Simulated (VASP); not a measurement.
The cell holds one Pt (fcc) (110) slab, with vacuum along c, ions free to move until forces fall under 0.03 eV/Å, no reconstruction beyond this cell, dipole correction on.

Here is the system:

```yaml
crystal:
  lattice:
    - [2.80490, 0.00000, 0.00000]
    - [0.00000, 3.96672, 0.00000]
    - [0.00000, 0.00000, 32.00817]
  atoms:
    - { symbol: Pt, position: [0.00000, 0.00000, 0.26280] }
    - { symbol: Pt, position: [0.50000, 0.50000, 0.29941] }
    - { symbol: Pt, position: [0.00000, 0.00000, 0.34728] }
    - { symbol: Pt, position: [0.50000, 0.50000, 0.39009] }
    - { symbol: Pt, position: [0.00000, 0.00000, 0.43409] }
    - { symbol: Pt, position: [0.50000, 0.50000, 0.47837] }
    - { symbol: Pt, position: [0.00000, 0.00000, 0.52163] }
    - { symbol: Pt, position: [0.50000, 0.50000, 0.56591] }
    - { symbol: Pt, position: [0.00000, 0.00000, 0.60991] }
    - { symbol: Pt, position: [0.50000, 0.50000, 0.65272] }
    - { symbol: Pt, position: [0.00000, 0.00000, 0.70059] }
    - { symbol: Pt, position: [0.50000, 0.50000, 0.73720] }
```

Calculation: PBE GGA, VASP's PBE PAW potentials (set 64) (plane waves; VASP 6.6.1). Run with 400 eV cut-off, 10×7×1 Γ-centred mesh, first-order Methfessel-Paxton smearing of 0.10 eV, potentials Pt.

Slab and bulk use different k-meshes, so the surface energy is good to a few per cent at best. Unless said otherwise, spin-orbit coupling is left out, though it shifts the bands of the heavy elements here.

Q: Predict its surface energy, work function, band gap (on the k-mesh).

A: 
```json
{
 "surface_energy": "1.82 J/m²",
 "work_function": "5.30 eV",
 "band gap (on the k-mesh)": "none (metal, semimetal or under 0.01 eV)"
}
```

Measured: work function 5.53 eV (computed value off by -0.23 eV), as given by Abhirup Patra et al., Proceedings of the National Academy of Sciences (2017), arXiv:1702.08515.

The cell is a thin slab with vacuum, built from Pt (fcc): (110) face.
